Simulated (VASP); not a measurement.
## In2Ni3Se2: equation of state with PBE

The system is In2Ni3Se2.

```
CELL_PARAMETERS angstrom
2.71008 1.56467 4.71746
-2.71008 1.56467 4.71746
0.00000 -3.12933 4.71746
ATOMIC_POSITIONS crystal
In 0.50000 0.50000 0.50000
In 0.00000 0.00000 0.00000
Se 0.71721 0.71721 0.71721
Se 0.28279 0.28279 0.28279
Ni 0.50000 0.00000 0.00000
Ni 0.00000 0.50000 0.00000
Ni 0.00000 0.00000 0.50000
```

The cell comes from a database or a generator and needn't be the stable form of this composition.

```
Program                : VASP 6.6.1
Task                   : equation of state
Functional             : PBE
Potentials or basis    : VASP PAW PBE potentials, release 64 (In_d, Se, Ni)
Cutoff                 : 520 eV
k mesh                 : 6 × 6 × 6
Occupations            : fermi-dirac, width 0.05 eV
Spin                   : collinear spin, ferromagnetic start
Starting moments       : [0.0, 0.0, 0.0, 0.0, 1.0, 1.0, 1.0] μB
Further INCAR settings : ALGO = Normal; EDIFF = 1e-07; NBANDS = 47
```

```yaml
Equilibrium_volume: "17.71 Å³/atom (rough: see the caveat)"
Bulk_modulus_at_fixed_shape_and_positions: 93 GPa (rough)
```

Energy against volume, from the lowest point:
```
volume (Å³/atom)  energy (meV/atom)
          16.117              49.66
          16.460              29.00
          16.803              14.27
          17.146               4.79
          17.489               0.00
```

All runs of the series together: 56 min on 1 thread of AMD EPYC 7R43 64-Core Processor (Zen 3) (shared host).

Caveat: the minimum lies near or beyond the end of the volumes run; the cell was scaled at fixed shape and fractional positions, which overstates the stiffness of a crystal with free parameters, most of all of layers and chains.
